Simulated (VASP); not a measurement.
# ScCuO2 (R-3m) in VASP: single point with r2SCAN

Aim: the single point of ScCuO2 with r2SCAN.

Program: VASP 6.6.1. These are calculated values, not measurements. Logs are shortened: lines on timing, memory, paths and dates and some standing lists are left out, and cuts for length are marked.

## 1. The cell of the first run

Symmetry: R-3m, No. 166, trigonal system. Conventional cell: a = 3.210 Å, b = 3.210 Å, c = 17.059 Å, α = 90.00°, β = 90.00°, γ = 120.00°. Sc (site symmetry -3m) has 6 O at 2.13 Å within 2.8 Å. O (site symmetry 3m) has 1 Cu at 1.79 Å and 3 Sc at 2.13 Å within 2.4 Å. Cu (site symmetry -3m) has 2 O at 1.79 Å within 2.4 Å.

## 2. Single point, r2SCAN

Input file POSCAR:

```
ScCuO2
1.0
    1.6049401800      0.9266077600      5.6863746700
   -3.2098803600      1.8532155100     11.3727493500
    0.0000000000     -1.8532255000      5.6863746700
Sc O Cu
2 4 2
Direct
    0.5000000000      0.2500000000      0.5000000000
    0.5000000000      0.7500000000      0.5000000000
    0.1052000000      0.0526000000      0.1052000000
    0.1052000000      0.5526000000      0.1052000000
    0.8948000000      0.4474000000      0.8948000000
    0.8948000000      0.9474000000      0.8948000000
    0.0000000000      0.0000000000      0.0000000000
    0.0000000000      0.5000000000      0.0000000000
```

Input file INCAR.step1:

```
SYSTEM = ScCuO2
PREC = Accurate ; ENCUT = 520
ISMEAR = -1 ; SIGMA = 0.1
LREAL = .False. ; LASPH = .True.
NELM = 100 ; NBANDS = 44
GGA = PE ; ALGO = Normal
EDIFF = 1E-4 ; LWAVE = .True.
LCHARG = .False.
```

Input file INCAR.step2:

```
SYSTEM = ScCuO2
PREC = Accurate ; ENCUT = 520
EDIFF = 1E-7 ; ISMEAR = -1
SIGMA = 0.1 ; LREAL = .False.
LASPH = .True. ; NELM = 100
ALGO = Normal ; ISIF = 2
LWAVE = .False. ; LCHARG = .False.
METAGGA = R2SCAN ; LMIXTAU = .True.
NBANDS = 44 ; ISTART = 1
```

Input file KPOINTS:

```
regular mesh
0
Gamma
  7 4 7
  0 0 0
```

Potentials or basis: VASP PAW PBE potentials, release 64 (Sc_sv, O, Cu).

Run with:

```console
$ cat potpaw_PBE.64/Sc_sv/POTCAR potpaw_PBE.64/O/POTCAR potpaw_PBE.64/Cu/POTCAR > POTCAR
$ cp INCAR.step1 INCAR
$ mpirun -np 1 vasp_std > vasp.out
$ cp INCAR.step2 INCAR
$ mpirun -np 1 vasp_std > vasp.out
```

OUTCAR:

```text
SYSTEM = ScCuO2
   PREC = Accurate
   ENCUT = 520
   EDIFF = 1E-7
   ISMEAR = -1
   LREAL = .False.
   LASPH = .True.
   NELM = 100
   ISIF = 2
   METAGGA = R2SCAN
   ISTART = 1

 ion  position               nearest neighbor table
   1  0.500  0.250  0.500-   3 2.13   5 2.13   4 2.13   6 2.13   3 2.13   5 2.13   2 3.21   2 3.21
                             2 3.21   2 3.21
   2  0.500  0.750  0.500-   4 2.13   6 2.13   3 2.13   5 2.13   4 2.13   6 2.13   1 3.21   1 3.21
                             1 3.21   1 3.21
   3  0.105  0.053  0.105-   7 1.79   1 2.13   2 2.13   1 2.13
   4  0.105  0.553  0.105-   8 1.79   2 2.13   1 2.13   2 2.13
   5  0.895  0.447  0.895-   8 1.79   1 2.13   2 2.13   1 2.13
   6  0.895  0.947  0.895-   7 1.79   2 2.13   1 2.13   2 2.13
   7  0.000  0.000  0.000-   6 1.79   3 1.79
   8  0.000  0.500  0.000-   5 1.79   4 1.79

  LATTYP: Found a base centered monoclinic cell.
 ALAT       =    11.5227549209
 B/A-ratio  =     0.2785684789
 C/A-ratio  =     0.4824951642
 COS(beta)  =    -0.1608320085

  Lattice vectors:

 A1 = (   0.0000000000,  -1.8532255000,   5.6863746700)
 A2 = (   1.6049401800,   0.9266077600,   5.6863746700)
 A3 = (  -4.8148205400,   2.7798332500,   0.0000000100)

Analysis of symmetry for initial positions (statically):
=====================================================================
 Subroutine PRICEL returns following result:

  LATTYP: Found a trigonal (rhomboedric) cell.
 ALAT       =     5.9807434162
 COS(alpha) =     0.8559751759

  Lattice vectors:

 A1 = (   1.6049401800,   0.9266077600,   5.6863746700)
 A2 = (  -1.6049401800,   0.9266077550,   5.6863746750)
 A3 = (   0.0000000000,  -1.8532255000,   5.6863746700)

   2 primitive cells build up your supercell.

 Routine SETGRP: Setting up the symmetry group for a
 base centered monoclinic supercell.

 Subroutine GETGRP returns: Found  4 space group operations
 (whereof  4 operations were pure point group operations)
 out of a pool of  4 trial point group operations.

The static configuration has the point symmetry C_2h.

Analysis of symmetry for dynamics (positions and initial velocities):
=====================================================================
 Subroutine PRICEL returns following result:

  LATTYP: Found a trigonal (rhomboedric) cell.
 ALAT       =     5.9807434162
 COS(alpha) =     0.8559751759

  Lattice vectors:

 A1 = (   1.6049401800,   0.9266077600,   5.6863746700)
 A2 = (  -1.6049401800,   0.9266077550,   5.6863746750)
 A3 = (   0.0000000000,  -1.8532255000,   5.6863746700)

   2 primitive cells build up your supercell.

 Routine SETGRP: Setting up the symmetry group for a
 base centered monoclinic supercell.

 Subroutine GETGRP returns: Found  4 space group operations
 (whereof  4 operations were pure point group operations)
 out of a pool of  4 trial point group operations.

The dynamic configuration has the point symmetry C_2h.

 Subroutine INISYM returns: Found  4 space group operations
 (whereof  4 operations are pure point group operations),
 and found     2 'primitive' translations

----------------------------------------------------------------------------------------

                                     Primitive cell

  volume of cell :      50.7391

  direct lattice vectors                    reciprocal lattice vectors
     1.604940180  0.926607760  5.686374670     0.311538091  0.179866903  0.058619762
    -1.604940180  0.926607755  5.686374675    -0.311538091  0.179866903  0.058619762
     0.000000000 -1.853225500  5.686374670     0.000000001 -0.359733807  0.058619447

  length of vectors
     5.980743416  5.980743420  5.980744238     0.364478204  0.364478205  0.364478602

  position of ions in fractional coordinates (direct lattice)
     0.500000000  0.500000000  0.500000000
     0.105200000  0.105200000  0.105200000
     0.894800000  0.894800000  0.894800000
     0.000000000  0.000000000  0.000000000

  ion indices of the primitive-cell ions
   primitive index   ion index
                 1           1
                 2           3
                 3           5
                 4           7

----------------------------------------------------------------------------------------

 KPOINTS: regular mesh

Automatic generation of k-mesh.
 Grid dimensions read from file:
 generate k-points for:    7    4    7

 Generating k-lattice:

  Cartesian coordinates                     Fractional coordinates (reciprocal lattice)
     0.044505442  0.025695272  0.008374252     0.142857143  0.000000000  0.000000000
    -0.038942261  0.022483363  0.007327470     0.000000000  0.250000000  0.000000000
     0.000000000 -0.051390544  0.008374207    -0.000000000  0.000000000  0.142857143

  Length of vectors
     0.052068315  0.045559776  0.052068372

  Shift w.r.t. Gamma in fractional coordinates (k-lattice)
     0.000000000  0.000000000  0.000000000

 Subroutine IBZKPT returns following result:
 ===========================================

 Found     60 irreducible k-points:

 Following reciprocal coordinates:
            Coordinates               Weight
  0.000000  0.000000  0.000000      1.000000
  0.142857  0.000000 -0.000000      4.000000
  0.285714  0.000000 -0.000000      4.000000
  0.428571 -0.000000 -0.000000      4.000000
 -0.000000  0.250000 -0.000000      2.000000
  0.142857  0.250000  0.000000      4.000000
[... 16 lines left out ...]
  0.285714  0.250000  0.142857      4.000000
  0.428571  0.250000  0.142857      4.000000
 [... further k-points ...]
   k-points           NKPTS =     60   k-points in BZ     NKDIM =     60   number of bands    NBANDS=     44
   number of dos      NEDOS =    301   number of ions     NIONS =      8
   total plane-waves  NPLWV = 207360
   dimension x,y,z NGX =    48 NGY =   90 NGZ =   48
   dimension x,y,z NGXF=    96 NGYF=  180 NGZF=   96
   ions per type =               2   4   2
   NGX,Y,Z   is equivalent  to a cutoff of  13.34, 12.51, 13.34 a.u.
   NGXF,Y,Z  is equivalent  to a cutoff of  26.68, 25.02, 26.68 a.u.
 SYSTEM =  ScCuO2
   PREC   = accura    normal or accurate (medium, high low for compatibility)
   ISTART =      1    job   : 0-new  1-cont  2-samecut
   ICHARG =      0    charge: 1-file 2-atom 10-const
   ISPIN  =      1    spin polarized calculation?
   LNONCOLLINEAR =      F non collinear calculations
   LSORBIT =      F    spin-orbit coupling
   LASPH  =      T    aspherical Exc in radial PAW
   ENCUT  =  520.0 eV  38.22 Ry    6.18 a.u.  11.12 22.24 11.12*2*pi/ulx,y,z
   NELM   =    100;   NELMIN=  2; NELMDL=  0     # of ELM steps
   EDIFF  = 0.1E-06   stopping-criterion for ELM
   LREAL  =      F    real-space projection
   EDIFFG = 0.1E-05   stopping-criterion for IOM
   NSW    =      0    number of steps for IOM
   IBRION =     -1    ionic relax: 0-MD 1-quasi-New 2-CG
   NFREE  =      0    steps in history (QN), initial steepest desc. (CG)
   ISIF   =      2    stress and relaxation
   ISYM   =      2    0-nonsym 1-usesym 2-fastsym
   POTIM  = 0.5000    time-step for ionic-motion
   TEBEG  =    0.0;   TEEND  =   0.0 temperature during run
   PSTRESS=    0.0 pullay stress
   NELECT =      68.0000    total number of electrons
   NUPDOWN=      -1.0000    fix difference up-down
   EMIN   =  10.00;   EMAX   =-10.00  energy-range for DOS
   EFERMI =   0.00;   METHOD = LEGACY
   ISMEAR =    -1;   SIGMA  =   0.10  broadening in eV -4-tet -1-fermi 0-gaus
   EFERMI_NEDOS =   21; number of points for ismear=-14 and -15
   IALGO  =     38    algorithm
   IMIX   =      4    mixing-type and parameters
     AMIX     =   0.40;   BMIX     =  1.00
     AMIX_MAG =   1.60;   BMIX_MAG =  1.00
  volume/ion in A,a.u.               =      12.68        85.60
  Fermi-wavevector in a.u.,A,eV,Ry     =   1.432584  2.707191 27.923197  2.052297
  Thomas-Fermi vector in A             =   2.552196
   LORBIT       =      0    0 simple, 1 ext, 2 COOP (PROOUT), +10 PAW based schemes
   METAGGA = R2SCAN    functional components
   LHFCALC =     F    Hartree Fock is set to
   AEXX    =    0.0000 exact exchange contribution
   IVDW    =     0    specifies the selected vdW correction
   LEPSILON=     F    determine dielectric tensor
   LRPA    =     F    only Hartree local field effects (RPA)
 non-spin polarized calculation
  energy-cutoff  :      520.00
  volume of cell :      101.48
 maximum number of plane-waves:      2754
 NGX is ok and might be reduce to    48
   NGX = 23   NGY = 45   NGZ = 23

 number of electron      67.9999995 magnetization

 Free energy of the ion-electron system (eV)
  ---------------------------------------------------
  ext. energy  EPLUGINS =         0.00000000
  ---------------------------------------------------
  free energy    TOTEN  =       -89.00091179 eV

  energy without entropy =      -89.00090800  energy(sigma->0) =      -89.00090989

 E-fermi :   5.0533     XC(G=0): -11.3965

 val. band max:        3.7616582008   @ k =   0.0000   0.0000   0.0000
 cond. band min:       6.1432850836   @ k =   0.0000   0.0000   0.0000
 fundamental gap:      2.3816268828
 Fermi energy:         5.0532991551

 k-point     1 :       0.0000    0.0000    0.0000
  band No.  band energies     occupation
      1     -47.1864      2.00000
      2     -47.1238      2.00000
      3     -25.2850      2.00000
      4     -25.0170      2.00000
      5     -24.8230      2.00000
      6     -24.7540      2.00000
[... 36 lines left out ...]
     43       9.9980      0.00000
     44      10.3129      0.00000

 k-point     2 :       0.1429    0.0000   -0.0000
  band No.  band energies     occupation
      1     -47.1747      2.00000
      2     -47.1238      2.00000
      3     -25.2170      2.00000
      4     -24.9834      2.00000
      5     -24.8410      2.00000
      6     -24.8121      2.00000
[... 36 lines left out ...]
     43       9.7664      0.00000
     44       9.8934      0.00000

 k-point     3 :       0.2857    0.0000   -0.0000
  band No.  band energies     occupation
      1     -47.1482      2.00000
      2     -47.1238      2.00000
      3     -25.1630      2.00000
      4     -25.0543      2.00000
      5     -24.8961      2.00000
      6     -24.8929      2.00000
[... 36 lines left out ...]
     43       9.6103      0.00000
     44      10.0475      0.00000

 k-point     4 :       0.4286   -0.0000   -0.0000
  band No.  band energies     occupation
      1     -47.1269      2.00000
      2     -47.1238      2.00000
      3     -25.2647      2.00000
      4     -25.2562      2.00000
      5     -24.8326      2.00000
      6     -24.8240      2.00000
[... 882 lines left out ...]
     43       9.8359      0.00000
     44      10.2678      0.00000

 k-point    23 :       0.2857    0.2500    0.1429
  band No.  band energies     occupation
      1     -47.1731      2.00000
      2     -47.1254      2.00000
      3     -25.2043      2.00000
      4     -24.9798      2.00000
      5     -24.8449      2.00000
      6     -24.8081      2.00000
[... 36 lines left out ...]
     43       9.6821      0.00000
     44       9.8851      0.00000

 k-point    24 :       0.4286    0.2500    0.1429
  band No.  band energies     occupation
      1     -47.1464      2.00000
      2     -47.1256      2.00000
      3     -25.1633      2.00000
      4     -25.0704      2.00000
      5     -24.8916      2.00000
      6     -24.8777      2.00000
[... 36 lines left out ...]
     43       9.6461      0.00000
     44       9.9114      0.00000

 [... further k-points ...]

------------------------ aborting loop because EDIFF is reached ----------------------------------------

  FORCE on cell =-STRESS in cart. coord.  units (eV):
  Direction    XX          YY          ZZ          XY          YZ          ZX
  --------------------------------------------------------------------------------------
  -------------------------------------------------------------------------------------
  Total        0.0642632      0.0642964      2.9822068      0.0000290     -0.0002117      0.0003633
  in kB        1.0146115      1.0151363     47.0842090      0.0004575     -0.0033428      0.0057357
  external PRESSURE =      16.3713189 kB  Pullay stress =       0.0000000 kB

 VOLUME and BASIS-vectors are now :
 -----------------------------------------------------------------------------
  energy-cutoff  :      520.00
  volume of cell :      101.48
      direct lattice vectors                 reciprocal lattice vectors
     1.604940180  0.926607760  5.686374670     0.311538091  0.179866903  0.058619762
    -3.209880360  1.853215510 11.372749350    -0.155769046  0.089933452  0.029309881
     0.000000000 -1.853225500  5.686374670     0.000000001 -0.359733807  0.058619447

 POSITION                                       TOTAL-FORCE (eV/Angst)
 -----------------------------------------------------------------------------------
      0.00000     -0.00000      8.52956        -0.000000      0.000000     -0.000000
     -1.60494      0.92660     14.21594        -0.000000     -0.000000      0.000000
      0.00000     -0.00000      1.79462        -0.000223      0.000128      0.870350
     -1.60494      0.92661      7.48099        -0.000223      0.000128      0.870350
      0.00000     -0.00001     15.26450         0.000223     -0.000128     -0.870350
     -1.60494      0.92660     20.95088         0.000223     -0.000128     -0.870350
      0.00000      0.00000      0.00000         0.000000     -0.000000     -0.000000
     -1.60494      0.92661      5.68637         0.000000      0.000000      0.000000
 -----------------------------------------------------------------------------------
    total drift:                               -0.000000      0.000000     -0.000000

  FREE ENERGIE OF THE ION-ELECTRON SYSTEM (eV)
  ---------------------------------------------------
  free  energy   TOTEN  =       -89.0009117878 eV

  energy  without entropy=      -89.0009079956  energy(sigma->0) =      -89.00090989
```

It took 36 min on 1 thread of Intel Xeon Platinum 8488C (Sapphire Rapids), shared host; peak memory 0.66 GiB.

What came out:

```yaml
Free_energy: -89.0009 eV
Pressure: 1.6 GPa
Largest_force: 0.870 eV/Å
Band_gap_on_the_k_mesh: 2.38 eV
```

Forces on the atoms (eV/Å):
```
Sc   0.000  0.000  0.000
Sc   0.000  0.000  0.000
O    0.000  0.000  0.870
O    0.000  0.000  0.870
O    0.000  0.000 -0.870
O    0.000  0.000 -0.870
Cu   0.000  0.000  0.000
Cu   0.000  0.000  0.000
```

Stress tensor (GPa, compression positive):
```
0.10 0.00 0.00
0.00 0.10 0.00
0.00 0.00 4.71
```

Levels at points of the mesh, in eV from the valence-band top:
| k point | band 32 | band 33 | band 34 | band 35 | band 36 | band 37 |
| --- | --- | --- | --- | --- | --- | --- |
| (0.00, 0.00, 0.00) | -0.71 | -0.61 | 0.00 | 2.38 | 2.87 | 3.57 |
| (0.00, 0.50, 0.00) | -0.86 | -0.84 | -0.84 | 3.28 | 3.28 | 3.66 |

Caveat: the PAW data sets were made with another functional, which shifts forces and pressure a little.
